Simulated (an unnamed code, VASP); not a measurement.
# K2TiF6 (K2TiF6 (P-3m1)): VASP beside the unnamed code

Wanted: the spread between two codes on one cell, functional and k mesh.

Method: plane waves, with VASP 6.6.1 beside it; single point at PBEsol, in the unnamed code.

### 1. The starting structure

The cell holds 54 atoms: 12 K, 6 Ti and 36 F. Cell: a = 9.961 Å, b = 9.961 Å, c = 9.306 Å, α = 90.0°, β = 90.0°, γ = 120.0°. It derives from K2TiF6 (K2TiF6 (P-3m1)).

### 2. The unnamed code: single point, PBEsol

The unnamed code runs on its default PAW (the set named soft_2) files.

A single point gives forces, pressure and levels at one fixed geometry, so differences don't come from the geometry; what else differs is listed under the comparison.

input.yaml reads:

```yaml
crystal:
  lattice:
    - [8.6266087546, 4.9805748478, 0.0]
    - [-8.6266087547, 4.9805748478, 0.0]
    - [0.0, 0.0, 9.3061809986]
  atoms:
    - { symbol: K, position: [0.3333333333, 0.3333333367, 0.3499948228] }
    - { symbol: K, position: [0.3333333333, 0.3333333367, 0.8499948228] }
    - { symbol: K, position: [0.6666666667, 3.3e-09, 0.3499948228] }
    - { symbol: K, position: [0.6666666667, 3.3e-09, 0.8499948228] }
    - { symbol: K, position: [0.0, 0.66666667, 0.3499948228] }
    - { symbol: K, position: [0.0, 0.66666667, 0.8499948228] }
    - { symbol: K, position: [0.3333333333, 0.9999999967, 0.1500051772] }
    - { symbol: K, position: [0.3333333333, 0.9999999967, 0.6500051772] }
    - { symbol: K, position: [0.6666666667, 0.6666666633, 0.1500051772] }
    - { symbol: K, position: [0.6666666667, 0.6666666633, 0.6500051772] }
    - { symbol: K, position: [0.0, 0.33333333, 0.1500051772] }
    - { symbol: K, position: [0.0, 0.33333333, 0.6500051772] }
    - { symbol: Ti, position: [0.0, 0.0, 0.0] }
    - { symbol: Ti, position: [0.0, 0.0, 0.5] }
    - { symbol: Ti, position: [0.3333333333, 0.6666666667, 0.0] }
    - { symbol: Ti, position: [0.3333333333, 0.6666666667, 0.5] }
    - { symbol: Ti, position: [0.6666666667, 0.3333333333, 0.0] }
    - { symbol: Ti, position: [0.6666666667, 0.3333333333, 0.5] }
    - { symbol: F, position: [0.157085078, 0.0, 0.3871796936] }
    - { symbol: F, position: [0.157085078, 0.0, 0.8871796936] }
    - { symbol: F, position: [0.4904184114, 0.6666666666, 0.3871796936] }
    - { symbol: F, position: [0.4904184114, 0.6666666666, 0.8871796936] }
    - { symbol: F, position: [0.8237517447, 0.3333333333, 0.3871796936] }
    - { symbol: F, position: [0.8237517447, 0.3333333333, 0.8871796936] }
    - { symbol: F, position: [0.3333333333, 0.8237517447, 0.3871796936] }
    - { symbol: F, position: [0.3333333333, 0.8237517447, 0.8871796936] }
    - { symbol: F, position: [0.6666666667, 0.4904184113, 0.3871796936] }
    - { symbol: F, position: [0.6666666667, 0.4904184113, 0.8871796936] }
    - { symbol: F, position: [0.0, 0.157085078, 0.3871796936] }
    - { symbol: F, position: [0.0, 0.157085078, 0.8871796936] }
    - { symbol: F, position: [0.5095815886, 0.1762482553, 0.3871796936] }
    - { symbol: F, position: [0.5095815886, 0.1762482553, 0.8871796936] }
    - { symbol: F, position: [0.842914922, 0.8429149219, 0.3871796936] }
    - { symbol: F, position: [0.842914922, 0.8429149219, 0.8871796936] }
    - { symbol: F, position: [0.1762482553, 0.5095815886, 0.3871796936] }
    - { symbol: F, position: [0.1762482553, 0.5095815886, 0.8871796936] }
    - { symbol: F, position: [0.157085078, 0.1570850781, 0.1128203064] }
    - { symbol: F, position: [0.157085078, 0.1570850781, 0.6128203064] }
    - { symbol: F, position: [0.4904184114, 0.8237517447, 0.1128203064] }
    - { symbol: F, position: [0.4904184114, 0.8237517447, 0.6128203064] }
    - { symbol: F, position: [0.8237517447, 0.4904184114, 0.1128203064] }
    - { symbol: F, position: [0.8237517447, 0.4904184114, 0.6128203064] }
    - { symbol: F, position: [0.5095815886, 0.3333333334, 0.1128203064] }
    - { symbol: F, position: [0.5095815886, 0.3333333334, 0.6128203064] }
    - { symbol: F, position: [0.842914922, 0.0, 0.1128203064] }
    - { symbol: F, position: [0.842914922, 0.0, 0.6128203064] }
    - { symbol: F, position: [0.1762482553, 0.6666666667, 0.1128203064] }
    - { symbol: F, position: [0.1762482553, 0.6666666667, 0.6128203064] }
    - { symbol: F, position: [0.3333333333, 0.5095815887, 0.1128203064] }
    - { symbol: F, position: [0.3333333333, 0.5095815887, 0.6128203064] }
    - { symbol: F, position: [0.6666666667, 0.1762482553, 0.1128203064] }
    - { symbol: F, position: [0.6666666667, 0.1762482553, 0.6128203064] }
    - { symbol: F, position: [0.0, 0.842914922, 0.1128203064] }
    - { symbol: F, position: [0.0, 0.842914922, 0.6128203064] }
hamiltonian:
  xc: pbesol
  pseudopotentials: { kind: paw }
kpoints:
  mp_grid: { grid: [2, 2, 1] }
scf:
  occupations: { method: gaussian, width: 0.05 }
  n_extra_bands: 17
output:
  forces: true
  stress: true
  eigenvalues: true
  write_density: true
  write_potential: true
  elf: true
  volumetric_format: npy
```

Run with:

```
$ dft run input.yaml --threads 8 --pin off --max-ram 18432MiB --backend cpu --events-out ev --progress --plain --runs-dir out
```

Numbers of over 12 decimals in the logs are rounded to 6 here.

Output:

```text
scf.n_extra_bands = 17 over 216 filled bands (N_el = 432.0): the run solves 233 bands
Engine: dft, aarch64-unknown-linux-gnu
Pseudopotentials: kind: paw
Pseudopotential: K, paw, valence charge 9, recommended cutoff 420 eV (normal), K.paw
Pseudopotential: Ti, paw, valence charge 12, recommended cutoff 420 eV (normal), Ti.paw
Pseudopotential: F, paw, valence charge 7, recommended cutoff 420 eV (normal), F.paw
Functional definition: PBEsol
  exchange = pbesol_x
  correlation = pbesol_c
Crystal: 54 atoms, lattice volume = 799.689 Å³
Basis set: ecut = 420 eV, 15667 PW (Γ), exchange–correlation on 144×144×128 points (8 copies of the dense FFT grid, shifted against one another)
Bands: 233, of which v1, the nominal top of the filled ones, is band 216 counted from 1 (215 counted from 0)
Symmetry: 72 space group operations
Space group: P-3m1 (ITA 164), of the structure as read, at distance tolerance 9.3e-5 Å
k-points: 2 of 4
Non-local potential: K, projectors of the file, l = 0: 3, l = 1: 2, l = 2: 2
Non-local potential: Ti, projectors of the file, l = 0: 3, l = 1: 2, l = 2: 3, l = 3: 1
Non-local potential: F, projectors of the file, l = 0: 2, l = 1: 2, l = 2: 1
PAW form: soft (Blöchl's): semilocal exchange-correlation on the pseudo side does not see the compensation charge
PAW frozen core: K, regenerated for the run's functional, and the local potential with it (the file was generated under x = pbe(κ = 0.804, μ = 0.219515), c = pbe(β = 0.066725))
PAW frozen core: Ti, regenerated for the run's functional, and the local potential with it (the file was generated under x = pbe(κ = 0.804, μ = 0.219515), c = pbe(β = 0.066725))
PAW frozen core: F, regenerated for the run's functional, and the local potential with it (the file was generated under x = pbe(κ = 0.804, μ = 0.219515), c = pbe(β = 0.066725))
PAW one-centre angular grid: K, 110 points (default); XC on 64 Gauss nodes
PAW one-centre angular grid: Ti, 590 points (default); XC on 64 Gauss nodes
PAW one-centre angular grid: F, 110 points (default); XC on 64 Gauss nodes
Initial density: superposition of atomic densities (neutral atoms: chi_scale 0, normalization atom), corrected by the library's trained network
Initial wavefunctions: pseudopotential atomic-orbital guess
Functional: x = pbesol(κ = 0.804, μ = 0.123457), c = pbesol(β = 0.046)
SCF iter   1: F=—  HF=-61927.971507 eV  |F-HF|=—  |Δ(HF+E_count)|=         —  Δρ=1.33e-2  dr2=9.75e-1  ethr=1.77e-3  ⟨swp⟩=5.5  Hψ=1941  notcnv=0
preconditioner: auto → Resta (q_TF=auto, 2.462 Å⁻¹)  ε∞=5.2  [insulator: Δε(μ)=4.725 eV  Ē_g=12.483 eV  σ=0.050 eV  W_gap=1.00  n_scr=198 (ndim 8)  ℏωp=25.7 eV  f_vac=0.084  D(μ)=0.00/eV (n_scr^D=0)  ε∞_Penn≈5.2]
SCF iter   2: F=—  HF=-61927.759100 eV  |F-HF|=—  |Δ(HF+E_count)|=   2.12e-1  Δρ=4.62e-3  dr2=1.46e-1  ethr=2.26e-4  ⟨swp⟩=2.5  Hψ=963  notcnv=0
SCF iter   3: F=—  HF=-61927.730454 eV  |F-HF|=—  |Δ(HF+E_count)|=   2.86e-2  Δρ=1.24e-3  dr2=9.82e-3  ethr=3.38e-5  ⟨swp⟩=2.0  Hψ=896  notcnv=0
SCF iter   4: F=—  HF=-61927.729769 eV  |F-HF|=—  |Δ(HF+E_count)|=   6.85e-4  Δρ=4.19e-4  dr2=1.05e-3  ethr=2.27e-6  ⟨swp⟩=2.0  Hψ=806  notcnv=0
SCF iter   5: F=—  HF=-61927.730153 eV  |F-HF|=—  |Δ(HF+E_count)|=   3.84e-4  Δρ=5.73e-5  dr2=2.36e-5  ethr=2.43e-7  ⟨swp⟩=2.5  Hψ=881  notcnv=0
SCF iter   6: F=—  HF=-61927.730041 eV  |F-HF|=—  |Δ(HF+E_count)|=   1.12e-4  Δρ=1.42e-5  dr2=1.60e-6  ethr=5.47e-9  ⟨swp⟩=2.0  Hψ=892  notcnv=0
SCF iter   7: F=-61927.730043 eV  HF=-61927.730043 eV  |F-HF|=7.51e-8  |Δ(HF+E_count)|=   1.86e-6  Δρ=2.24e-6  dr2=6.62e-8  ethr=2.31e-11  ⟨swp⟩=5.5  Hψ=3062  notcnv=0
SCF 1 converged in 7 iterations: F = -61927.730043 eV  dr2 = 6.62e-8
  greatest PAW one-centre occupation: 0.999 electrons in one spin orbital (limit 2), on the Ti atom at site 17 (counted from 0), in its partial waves of l = 0
SCF converged after 7 iterations
Free energy (F): -61927.730043 eV
Harris-Foulkes:  -61927.730043 eV  (|F-HF|=7.51e-8)
Internal energy: -61927.730043 eV  (E = F + TS)
E sigma→0 (E₀):  -61927.730043 eV
Fermi energy:    3.893136 eV
--- Per-component energies (eV) ---
  E_band       = -4093.149765
  E_kinetic    = 12083.496040
  E_local      = -36716.989030  (includes V_loc(G=0)·N_el)
  E_nonlocal   = 2828.646701
  E_hartree    = 13883.590289
  E_xc         = -5019.450735
  E_vxc        = -6351.923131  (∫ρ·V_xc dr)
  E_paw        = -22220.948541  (= ΣΔE_a)
  E_vpaw       = -3703.652481  (= ΣTr[D̂ρ^β])
  E_aug_tail   = 0.072782  (compensation charges beyond the density's cutoff)
  E_ewald      = -26769.806411
  E_core_change = 3.658863  (= ΣΔE_core)
  E_smearing   = -0.000000  (= −TS)
  E_closure    = 0.000000  (closes the sum)
  Σ components = -61927.730043   (vs F -61927.730043, Δ=0.00e0)
--- Forces (eV/Å), atoms counted from 1 ---
  atom   1  K     -0.00000000     0.00000000    -0.00184010
  atom   2  K     -0.00000000     0.00000000    -0.00184010
  atom   3  K     -0.00000000     0.00000000    -0.00184010
  atom   4  K     -0.00000000     0.00000000    -0.00184010
  atom   5  K     -0.00000000     0.00000000    -0.00184010
  atom   6  K     -0.00000000     0.00000000    -0.00184010
  atom   7  K      0.00000000    -0.00000000     0.00184010
  atom   8  K      0.00000000    -0.00000000     0.00184010
  atom   9  K      0.00000000    -0.00000000     0.00184010
  atom  10  K      0.00000000    -0.00000000     0.00184010
  atom  11  K      0.00000000    -0.00000000     0.00184010
  atom  12  K      0.00000000    -0.00000000     0.00184010
  atom  13  Ti     0.00000000    -0.00000000     0.00000000
  atom  14  Ti     0.00000000     0.00000000     0.00000000
  atom  15  Ti     0.00000000    -0.00000000     0.00000000
  atom  16  Ti     0.00000000    -0.00000000     0.00000000
  atom  17  Ti     0.00000000     0.00000000    -0.00000000
  atom  18  Ti     0.00000000     0.00000000     0.00000000
  atom  19  F     -0.17112728    -0.09880038     0.14119979
  atom  20  F     -0.17112728    -0.09880038     0.14119979
  atom  21  F     -0.17112728    -0.09880038     0.14119979
  atom  22  F     -0.17112728    -0.09880038     0.14119979
  atom  23  F     -0.17112728    -0.09880038     0.14119979
  atom  24  F     -0.17112728    -0.09880038     0.14119979
[...]
atom  47  F      0.17112728     0.09880038    -0.14119979
  atom  48  F      0.17112728     0.09880038    -0.14119979
  atom  49  F     -0.17112728     0.09880038    -0.14119979
  atom  50  F     -0.17112728     0.09880038    -0.14119979
  atom  51  F     -0.17112728     0.09880038    -0.14119979
  atom  52  F     -0.17112728     0.09880038    -0.14119979
  atom  53  F     -0.17112728     0.09880038    -0.14119979
  atom  54  F     -0.17112728     0.09880038    -0.14119979
  max |Σ_I F_I| component: 9.85e-16 eV/Å
--- Stress (GPa, compression-positive) ---
       -1.514808       0.000000      -0.000000
        0.000000      -1.514808       0.000000
       -0.000000       0.000000      -1.260275
  P = ⅓ Tr σ = -1.4300 GPa (-14.300 kbar)
--- Band table (eV) ---
  k-point 0: bands = [... 212 lower, 1.3721, 1.4140, 1.4140, 1.4390, 6.3473, 6.3892, 6.3892, 6.4013, ... 13 higher]
  k-point 1: bands = [... 212 lower, 1.3838, 1.4052, 1.4052, 1.4113, 6.3635, 6.3807, 6.3838, 6.3838, ... 13 higher]
```

Run time: 12 s. Hardware: 8 threads of Arm Neoverse N1, shared host; peak memory 2.1 GiB; 79 s of CPU time.

The column dr2 measures how far the density is from self-consistency, as an energy; F and HF (Harris–Foulkes) agree once it is small.

The run ends at a pressure of -1.43 GPa, with forces up to 0.24 eV/Å.

(Continued in part 2 of 2.)

[Lines on the potential files, build, host, timing and source positions are cut from VASP's logs without a mark.]

[Logs are printed without paths, hosts, clocks, repeated set-up lines and the standing remarks that a program may print on its own settings, such as how far it seeks lower states.]

[Hosts, paths, dates, database ids (printed as entryN), source tags and the programs' standing remarks are cut or masked in the printed files.]
